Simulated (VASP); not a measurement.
# A VASP study of Au (Gold) (LDA): structure first, properties next

What structure and properties does LDA give Au (Gold), and how near are they to the measured ones? The steps: relaxing cell and atoms (LDA), single point with fields (LDA), bands along the symmetry lines (LDA), total and projected DOS (LDA), volume scan with LDA, fit for LDA, elastic tensor by finite strains (LDA), core-level energies (LDA), bands along the symmetry lines (LDA + SOC) and ionic relaxation at fixed cell (LDA), changed input. Left out of this account: 1 further run (phonons: it ended without a result to show). The start is a cell from a database of measured crystal structures.

Program: VASP 6.6.1. Level of theory: LDA; plane waves and PAW (Au), in the first sound run; inputs show where later runs differ. Results are calculated unless marked as measured.

Experimental background.

For Au, fcc (bulk gold, literature value, 298 K), “Mechanisms for carbon adsorption on Au(110)-(2*1): A work function analysis” (2018, arxiv:1805.06931) quotes earlier work: lattice constant a (cubic lattice constant) 4.078 Å [Literature room-temperature value quoted in the computational methods part; includes …].

“Exploring toroidal anvil profiles for larger sample volumes above 4 Mbar” (2024, pmc:11102561) quotes from earlier work for Au, fcc (earlier literature value): bulk modulus (ambient isothermal K0) 167 GPa [Literature ultrasonic value used as fixed fit input; rounded, table lists 166.7 GPa].

Most raw output is cut from this account.

The database entry behind the starting cell differs from later determinations by our own check (about 0.15 % short), so it need not match the best structure at ambient conditions.

### Step 1. Starting point

Before any relaxation, the start is as follows. It takes space group Fm-3m (No. 225, cubic). Conventional cell: a = 4.072 Å, b = 4.072 Å, c = 4.072 Å, α = 90.00°, β = 90.00°, γ = 90.00°. Nearest to Au lie 12 Au at 2.88 Å.

### Step 2. Relaxing cell and atoms (LDA)

The start need not lie at this functional's minimum. ISIF = 3 frees volume, shape and positions, and EDIFFG sets the threshold on forces and stress at which the search stops. LDA, the lowest rung, knows the local density alone.

INCAR reads:

```
SYSTEM = Au
PREC = Accurate
ENCUT = 400
EDIFF = 1E-06
NELM = 100
ISMEAR = 1
SIGMA = 0.2
LREAL = .FALSE.
ALGO = Normal
GGA = CA
NBANDS = 11
LASPH = .TRUE.
LORBIT = 11
LWAVE = .FALSE.
LCHARG = .FALSE.
KPAR = 2
IBRION = 2
NSW = 60
ISIF = 3
EDIFFG = -0.01
```

POSCAR reads:

```
Au
1.0
    0.0000000000      2.0360000000      2.0360000000
    2.0360000000      0.0000000000      2.0360000000
    2.0360000000      2.0360000000      0.0000000000
Au
1
Direct
    0.0000000000      0.0000000000      0.0000000000
```

KPOINTS reads:

```
Automatic mesh
0
Gamma
8 8 8
0 0 0
```

Potentials, in the order of the species: Au (LDA family, release 64).

Launch:

```
$ mpirun -np 2 vasp_std
```

It took 2.8 s on 2 MPI ranks of Intel Xeon 6975P-C (Granite Rapids), shared host; peak memory 0.21 GiB.

This run has no spin polarisation. Its electron count is odd, so without a moment it is a metal by construction. The k-mesh is coarse for a metal. The run keeps the 48 symmetry operations of its start, so it cannot find a distortion of lower symmetry.

Relaxation path:

```
step  energy less that of the first step (eV)  largest force (eV/Å)  pressure (GPa)  volume (Å³)
   1                                   0.0000                0.0000           -1.83        16.88
   2                                   0.0026                0.0000            3.76        16.41
   3                                  -0.0009                0.0000            0.00        16.72
```

```
conventional cell, symmetrised  before  after  change
                         a (Å)   4.072  4.059  -0.3 %
                         b (Å)   4.072  4.059  -0.3 %
                         c (Å)   4.072  4.059  -0.3 %
              volume (Å³/atom)   16.88  16.72  -1.0 %
```

The relaxed structure:

```xyz
1
Lattice="0.0000 2.0295 2.0295 2.0295 0.0000 2.0295 2.0295 2.0295 0.0000" Properties=species:S:1:pos:R:3 pbc="T T T"
Au    0.0000    0.0000    0.0000
```

This step gave:

```
electrons                       : 11
bands                           : 11
irreducible k-points            : 29
symmetry operations             : 48
free energy (TOTEN)             : -4.403 eV
Fermi energy                    : 9.585 eV
pressure                        : -0.004122 GPa
metallic                        : yes
SCF cycles over all ionic steps : 22
```

It ends with forces that vanish by symmetry and a pressure of 0.00 GPa. The volume lies -1.0 % from that of the database's start, which holds the thermal and zero-point expansion of its experiment.

### Step 3. Single point with fields (LDA)

A single point on the relaxed cell gives a clean self-consistent state, with density, ELF and potential written out.

INCAR: that of step 2 with these lines changed.

```diff
@@ -14,7 +14,5 @@
 LWAVE = .FALSE.
-LCHARG = .FALSE.
-KPAR = 2
-IBRION = 2
-NSW = 60
-ISIF = 3
-EDIFFG = -0.01
+LCHARG = .TRUE.
+ISIF = 2
+LELF = .TRUE.
+LVHAR = .TRUE.
```

POSCAR reads:

```
Au
1.0
    0.0000000000      2.0295231611      2.0295231611
    2.0295231611      0.0000000000      2.0295231611
    2.0295231611      2.0295231611      0.0000000000
Au
1
Direct
    0.0000000000      0.0000000000      0.0000000000
```

KPOINTS is that of step 2.

Launch:

```
$ mpirun -np 2 vasp_std
```

Run time: 1.8 s. Hardware: 2 MPI ranks; peak memory 0.2 GiB.

Numbers from this step:

```
SCF cycles : 10
bands      : 12
pressure   : -0.01873 GPa
```

Valence electrons inside each PAW sphere by angular momentum. Sphere charges, by row:

```
atom  s (e)  p (e)  d (e)  tot (e)
 Au1  0.553  0.369  8.762    9.684
```

Electrostatic potential energy in the ac plane of the conventional cell at fractional y = 0.000, with atoms of Au within 0.2 Å of it. With pseudopotentials it is smooth inside the atoms' cores, unlike the true potential.

Ten even steps from '0' (-67 eV) to '9' (4 eV), each cell a mean:
```
00379999998520
12589999999642
45799999999865
88999876789998
99997532368999
99985200137999
99984100026999
99985200037999
99996421258999
99998654579999
67899988899987
23689999999753
01379999998520
00269999998410
```
Columns run along a (4.1 Å; values clipped at the 3rd and 97th percentile), rows up along c (4.1 Å), edges of the conventional cell, whose origin can differ from the input's. Atoms in or near the plane, at fractional coordinates: Au at (0.00, 0.00), Au at (0.50, 0.50).

ELF in the ac plane of the conventional cell at fractional y = 0.000, with atoms of Au within 0.2 Å of it. It is the smooth field of the valence electrons, not physical close to the nuclei.

Ten even steps from '_' (0.01) to '@' (0.33), each cell a mean:
```
____++@@##==----==++%%%%--__
::==%%@@**++====++++##@@**--
%%@@@@##****######****%%@@%%
@@%%##**##@@@@@@@@%%##**##%%
++++++##@@%%++==**@@%%**++++
--==++%%@@==____::**@@##++==
----++@@%%::__--__==@@##==--
--==++%%%%--______++@@##==--
==++++##@@**--::==%%@@**++==
####****%%@@%%%%@@@@##****##
@@@@%%##**##%%@@%%##**##@@@@
==**@@%%**++++++++++##@@%%++
__::**@@##++==--==++%%@@==__
--__==@@##==------++@@%%::__
```
Columns run along a (4.1 Å), rows up along c (4.1 Å), edges of the conventional cell, whose origin can differ from the input's. Atoms in or near the plane, at fractional coordinates: Au at (0.00, 0.00), Au at (0.50, 0.50).

Valence density in the ac plane of the conventional cell at fractional y = 0.000, with atoms of Au within 0.2 Å of it. It is the smooth field of the valence electrons, not physical close to the nuclei.

Ten even steps from '0' (0.1 e/Å³) to '9' (4.5 e/Å³), each cell a mean:
```
86410000000257
54210000000135
22100000000012
00000111100000
00001244320000
00002467631000
00002589741000
00002578641000
00001355421000
00000122210000
11000000000011
43200000000124
76310000000246
97410000000258
```
Columns run along a (4.1 Å), rows up along c (4.1 Å), edges of the conventional cell, whose origin can differ from the input's. Atoms in or near the plane, at fractional coordinates: Au at (0.00, 0.00), Au at (0.50, 0.50).

In this run the pressure is -0.02 GPa, small enough to go on.

### Step 4. Bands along the symmetry lines (LDA)

The mesh alone shows little of the dispersion and can miss band extrema, so KPOINTS_OPT adds a path through the symmetry points after the self-consistent cycle.

INCAR reads:

```
SYSTEM = Au
PREC = Accurate
ENCUT = 400
EDIFF = 1E-06
NELM = 100
ISMEAR = 1
SIGMA = 0.2
LREAL = .FALSE.
ALGO = Normal
GGA = CA
NBANDS = 16
LASPH = .TRUE.
LORBIT = 11
LWAVE = .FALSE.
LCHARG = .FALSE.
KPAR = 2
```

POSCAR is that of step 3.

KPOINTS is that of step 3.

KPOINTS_OPT reads:

```
Line mode
16
Line-mode
Reciprocal
  0.00000000   0.00000000   0.00000000 GAMMA
  0.50000000   0.00000000   0.50000000 X

  0.50000000   0.00000000   0.50000000 X
  0.50000000   0.25000000   0.75000000 W

  0.50000000   0.25000000   0.75000000 W
  0.37500000   0.37500000   0.75000000 K

  0.37500000   0.37500000   0.75000000 K
  0.00000000   0.00000000   0.00000000 GAMMA

  0.00000000   0.00000000   0.00000000 GAMMA
  0.50000000   0.50000000   0.50000000 L

  0.50000000   0.50000000   0.50000000 L
  0.62500000   0.25000000   0.62500000 U

  0.62500000   0.25000000   0.62500000 U
  0.50000000   0.25000000   0.75000000 W

  0.50000000   0.25000000   0.75000000 W
  0.50000000   0.50000000   0.50000000 L

  0.50000000   0.50000000   0.50000000 L
  0.37500000   0.37500000   0.75000000 K

  0.62500000   0.25000000   0.62500000 U
  0.50000000   0.00000000   0.50000000 X
```

Launch:

```
$ mpirun -np 2 vasp_std
```

Run time: 5 s. Hardware: 2 MPI ranks; peak memory 0.22 GiB; 8.8 s of CPU time.

Spin-orbit coupling is off here; with elements this heavy it splits and shifts levels by tenths of an eV or more.

Numbers from this step:

```yaml
bands: 16
pressure: -0.01795 GPa
```

Electronic bands along the path, in eV, zero at the Fermi level; # counts the bands kept:

```
          point     #2     #3     #4     #5     #6     #7     #8
              Γ  -4.78  -4.78  -4.78  -3.19  -3.19  14.48  18.55
0.53 of the way  -6.06  -4.01  -3.34  -3.34  -2.55  14.41  14.41
              X  -6.92  -1.98  -1.60  -1.60   0.93   5.93  10.00
0.53 of the way  -6.44  -3.48  -2.62  -1.60   3.36   5.24   8.85
              W  -5.27  -5.27  -3.36  -1.60   4.80   6.36   6.36
0.47 of the way  -5.85  -4.47  -3.13  -1.78   4.29   5.20   7.43
              K  -5.97  -3.91  -2.89  -2.07   3.89   4.72   7.57
0.47 of the way  -5.43  -4.68  -3.85  -3.70  -1.55  10.64  12.72
              Γ  -4.78  -4.78  -4.78  -3.19  -3.19  14.48  18.55
0.53 of the way  -4.83  -4.50  -4.50  -2.94  -2.94  10.65  15.50
              L  -4.81  -4.81  -1.94  -1.94  -1.07   3.19  13.94
0.53 of the way  -5.33  -4.15  -4.05  -2.07   2.26   3.17  12.13
              U  -5.97  -3.91  -2.89  -2.07   3.89   4.72   7.57
0.53 of the way  -5.85  -4.47  -3.13  -1.78   4.29   5.20   7.43
              W  -5.27  -5.27  -3.36  -1.60   4.80   6.36   6.36
0.53 of the way  -5.41  -4.21  -4.01  -2.08   2.37   3.13  12.79
              L  -4.81  -4.81  -1.94  -1.94  -1.07   3.19  13.94
0.53 of the way  -5.33  -4.15  -4.05  -2.07   2.26   3.17  12.13
              K  -5.97  -3.91  -2.89  -2.07   3.89   4.72   7.57
      jump to U  -5.97  -3.91  -2.89  -2.07   3.89   4.72   7.57
0.47 of the way  -6.65  -2.69  -2.30  -1.74   2.45   5.39   8.79
              X  -6.92  -1.98  -1.60  -1.60   0.93   5.93  10.00
```

There is no gap at this level.

### Step 5. Total and projected DOS (LDA)

A density of states needs more k-points than a total energy; ISMEAR = -5 takes tetrahedra, and LORBIT projects the states on the PAW spheres. The mesh is finer than in the run before.

INCAR: that of step 4 with these lines changed.

```diff
@@ -5,3 +5,3 @@
 NELM = 100
-ISMEAR = 1
+ISMEAR = -5
 SIGMA = 0.2
@@ -16 +16,2 @@
 KPAR = 2
+NEDOS = 2001
```

POSCAR is that of step 4.

KPOINTS reads:

```
Automatic mesh
0
Gamma
12 12 12
0 0 0
```

Launch:

```
$ mpirun -np 2 vasp_std
```

The job ended after 3.2 s (2 MPI ranks; peak memory 0.23 GiB; 5.3 s of CPU time).

With tetrahedra the forces and stress of a metal are not exact derivatives of the energy.

This step gave:

```yaml
irreducible_k_points: 72
free_energy_toten: -4.445 eV
fermi_energy: 9.669 eV
pressure: -1.136 GPa
dos_at_the_fermi_level: 0.2797 states/eV/cell
```

The density of states has structure finer than the step of the table below, so its rows give means over 0.5 eV, whole bins alone (the curve runs from -12.0 to 7.93 eV). Peaks (eV: height): total -6.68: 1.85, -4.55: 3.76, -3.44: 2.21, -2.10: 2.91; Au d -6.60: 1.32, -4.55: 3.20, -3.44: 1.97, -2.10: 2.79; Au p -5.58: 0.0763, -4.55: 0.124, -3.92: 0.0963, 5.09: 0.117; Au s -7.08: 0.222, -4.55: 0.0463, 3.59: 0.137, 5.57: 0.125.

States under -12.0 eV and over 7.9 eV are left out. Table of density of states by energy, zero at the Fermi level; means over each step; values in states/eV/cell:

```
energy (eV)   total     Au d     Au p    Au s
      -10.5       0        0        0       0
      -10.0  0.0217   4.5e-6   2.9e-4  0.0130
       -9.5  0.0650   5.7e-4  0.00191  0.0377
       -9.0  0.0980  0.00269  0.00443  0.0538
       -8.5   0.139  0.00938  0.00818  0.0703
       -8.0   0.208   0.0299   0.0135  0.0930
       -7.5   0.541    0.212   0.0240   0.159
       -7.0    1.34    0.804   0.0427   0.204
       -6.5    1.75     1.27   0.0490   0.127
       -6.0    1.30     1.02   0.0476  0.0268
       -5.5    1.75     1.42   0.0641  0.0184
       -5.0    2.10     1.71   0.0828  0.0373
       -4.5    2.54     2.15   0.0870  0.0387
       -4.0    1.65     1.37   0.0760  0.0263
       -3.5    1.99     1.75   0.0528  0.0222
       -3.0    1.62     1.47   0.0357  0.0163
       -2.5    1.75     1.64   0.0233  0.0137
       -2.0    2.04     1.94   0.0179  0.0171
       -1.5   0.337    0.259   0.0230  0.0240
       -1.0   0.279    0.175   0.0335  0.0310
       -0.5   0.297    0.167   0.0446  0.0359
        0.0   0.280    0.137   0.0496  0.0408
        0.5   0.282    0.124   0.0550  0.0449
        1.0   0.293    0.116   0.0636  0.0495
        1.5   0.283   0.0999   0.0620  0.0570
        2.0   0.264   0.0853   0.0541  0.0641
        2.5   0.276   0.0789   0.0551  0.0776
        3.0   0.241   0.0599   0.0415  0.0830
        3.5   0.328   0.0860   0.0463   0.124
        4.0   0.261   0.0649   0.0490  0.0856
        4.5   0.251   0.0587   0.0629  0.0639
        5.0   0.363   0.0736    0.105  0.0840
        5.5   0.405   0.0720    0.107   0.115
        6.0   0.352   0.0603   0.0923   0.102
        6.5   0.304   0.0490   0.0835  0.0840
        7.0   0.258   0.0398   0.0753  0.0665
        7.5   0.297   0.0487   0.0963  0.0626
```

The finer mesh and the other smearing move the Fermi level by +0.08 eV from the 8×8×8 run, one measure of the sampling error in the zero of the bands above. Of the states within 0.3 eV of the Fermi level, the largest shares in the PAW spheres are Au d 49 %, Au p 18 % and Au s 15 %. The rest lies in smaller channels or between the spheres.

### Step 6. Volume scan with LDA, volume scale 0.94

An equation of state needs energies on both sides of the minimum, all on one mesh and cutoff.

INCAR reads:

```
SYSTEM = Au
PREC = Accurate
ENCUT = 400
EDIFF = 1E-06
NELM = 100
ISMEAR = 1
SIGMA = 0.2
LREAL = .FALSE.
ALGO = Normal
GGA = CA
NBANDS = 11
LASPH = .TRUE.
LORBIT = 11
LWAVE = .FALSE.
LCHARG = .FALSE.
KPAR = 2
ISIF = 2
```

POSCAR reads:

```
Au
1.0
    0.0000000000      1.9880926959      1.9880926959
    1.9880926959      0.0000000000      1.9880926959
    1.9880926959      1.9880926959      0.0000000000
Au
1
Direct
    0.0000000000      0.0000000000      0.0000000000
```

KPOINTS reads:

```
Automatic mesh
0
Gamma
8 8 8
0 0 0
```

Launch:

```
$ mpirun -np 2 vasp_std
```

The job ended after 1.4 s (2 MPI ranks; peak memory 0.2 GiB).

The scan keeps the cell's shape and the fractional positions fixed.

Numbers from this step:

```yaml
bands: 11
irreducible_k_points: 29
free_energy_toten: -4.361 eV
fermi_energy: 10.76 eV
pressure: 14.08 GPa
```

The pressure here is 14.08 GPa.

### Step 7. Volume scan with LDA, volume scale 0.96

INCAR is that of step 6.

POSCAR reads:

```
Au
1.0
    0.0000000000      2.0020938100      2.0020938100
    2.0020938100      0.0000000000      2.0020938100
    2.0020938100      2.0020938100      0.0000000000
Au
1
Direct
    0.0000000000      0.0000000000      0.0000000000
```

KPOINTS is that of step 6.

Launch:

```
$ mpirun -np 2 vasp_std
```

The job ended after 1.4 s (2 MPI ranks; peak memory 0.2 GiB).

Numbers from this step:

```yaml
free_energy_toten: -4.385 eV
fermi_energy: 10.35 eV
pressure: 8.752 GPa
```

The pressure falls from 14.08 to 8.75 GPa.

The run ends at a pressure of 8.75 GPa.

### Step 8. Volume scan with LDA, volume scale 0.98

INCAR is that of step 7.

POSCAR reads:

```
Au
1.0
    0.0000000000      2.0159017899      2.0159017899
    2.0159017899      0.0000000000      2.0159017899
    2.0159017899      2.0159017899      0.0000000000
Au
1
Direct
    0.0000000000      0.0000000000      0.0000000000
```

KPOINTS is that of step 7.

Launch:

```
$ mpirun -np 2 vasp_std
```

Wall time 1.6 s (2 MPI ranks); peak memory 0.21 GiB; 2 s of CPU time.

The pressure falls from 8.75 to 4.07 GPa.

The run ends at a pressure of 4.07 GPa.

### Step 9. Volume scan with LDA, volume scale 1

INCAR is that of step 8.

POSCAR reads:

```
Au
1.0
    0.0000000000      2.0295231611      2.0295231611
    2.0295231611      0.0000000000      2.0295231611
    2.0295231611      2.0295231611      0.0000000000
Au
1
Direct
    0.0000000000      0.0000000000      0.0000000000
```

KPOINTS is that of step 8.

Launch:

```
$ mpirun -np 2 vasp_std
```

Elapsed: 1.4 s, on 2 MPI ranks; peak memory 0.22 GiB; 1.9 s of CPU time.

The pressure falls from 4.07 to -0.02 GPa.

The run ends at a pressure of -0.02 GPa.

### Step 10. Volume scan with LDA, volume scale 1.02

INCAR is that of step 9.

POSCAR reads:

```
Au
1.0
    0.0000000000      2.0429641035      2.0429641035
    2.0429641035      0.0000000000      2.0429641035
    2.0429641035      2.0429641035      0.0000000000
Au
1
Direct
    0.0000000000      0.0000000000      0.0000000000
```

KPOINTS is that of step 9.

Launch:

```
$ mpirun -np 2 vasp_std
```

Wall time 1.4 s (2 MPI ranks); peak memory 0.21 GiB; 1.7 s of CPU time.

The pressure falls from -0.02 to -3.64 GPa.

The run ends at a pressure of -3.64 GPa.

### Step 11. Volume scan with LDA, volume scale 1.04

INCAR is that of step 10.

POSCAR reads:

```
Au
1.0
    0.0000000000      2.0562304759      2.0562304759
    2.0562304759      0.0000000000      2.0562304759
    2.0562304759      2.0562304759      0.0000000000
Au
1
Direct
    0.0000000000      0.0000000000      0.0000000000
```

KPOINTS is that of step 10.

Launch:

```
$ mpirun -np 2 vasp_std
```

Elapsed: 1.4 s, on 2 MPI ranks; peak memory 0.21 GiB.

The pressure falls from -3.64 to -6.78 GPa.

The run ends at a pressure of -6.78 GPa.

### Step 12. Volume scan with LDA, volume scale 1.06

A prediction first. A parabola through the 6 pressures of evenly scaled cells so far, P = -0.05 -193.3 t +561 t² GPa with t = ln(V/V₁) and V₁ the volume at scale 1, gives -9.40 GPa at t = +0.0583.

INCAR is that of step 11.

POSCAR reads:

```
Au
1.0
    0.0000000000      2.0693278385      2.0693278385
    2.0693278385      0.0000000000      2.0693278385
    2.0693278385      2.0693278385      0.0000000000
Au
1
Direct
    0.0000000000      0.0000000000      0.0000000000
```

KPOINTS is that of step 11.

Launch:

```
$ mpirun -np 2 vasp_std
```

It took 1.4 s on 2 MPI ranks; peak memory 0.21 GiB.

The pressure falls from -6.78 to -9.50 GPa. The parabola predicted -9.40 GPa, +0.10 GPa off.

### Step 13. Comparing the runs

Times are for 2 MPI ranks of Intel Xeon 6975P-C (Granite Rapids), shared host. The series side by side:

```
no.  volume scale  energy above the lowest point (meV/atom)  pressure (GPa)   time  memory (GiB)
  1          0.94                                     41.99           14.08  1.4 s           0.2
  2          0.96                                     17.93           8.752  1.4 s           0.2
  3          0.98                                      4.39           4.071  1.6 s          0.21
  4             1                                         0        -0.02032  1.4 s          0.22
  5          1.02                                      3.65          -3.637  1.4 s          0.21
  6          1.04                                     14.33          -6.778  1.4 s          0.21
  7          1.06                                     31.08          -9.505  1.4 s          0.21
```

### Step 14. Fit for LDA

This step: Birch-Murnaghan fit, LDA; plane waves and PAW (VASP 6.6.1).

Derived from the runs above.

This step gave:

- pressure derivative of the bulk modulus: 5.763
- r.m.s. error of the fit: 8.57e-6 eV/atom
- minimum inside the sampled range: yes
- bulk modulus: 191.4 GPa
- equilibrium volume of the fit: 16.73 Å³/atom

Table of energy above the fitted minimum by volume:

```
volume (Å³/atom)  energy above the fitted minimum (eV/atom)
          15.716                                     0.0420
          16.050                                     0.0179
          16.385                                    0.00438
          16.719                                    -6.7e-6
          17.053                                    0.00365
          17.388                                     0.0143
          17.722                                     0.0311
```

The fitted volume lies +0.04 % from the relaxed one.

(Continued in part 2 of 2.)

[Lines on the potential files, build, host, timing and source positions are cut from VASP's logs without a mark.]

[Logs are printed without paths, hosts, clocks, repeated set-up lines and the standing remarks that a program may print on its own settings, such as how far it seeks lower states.]

[Hosts, paths, dates, database ids (printed as entryN), source tags and the programs' standing remarks are cut or masked in the printed files.]

[A measured line is paired with the nearest computed mode of its activity, which favours agreement.]

[In band tables of VASP the shares of atoms and orbitals are scaled to a sum of 1 inside the atoms' spheres.]
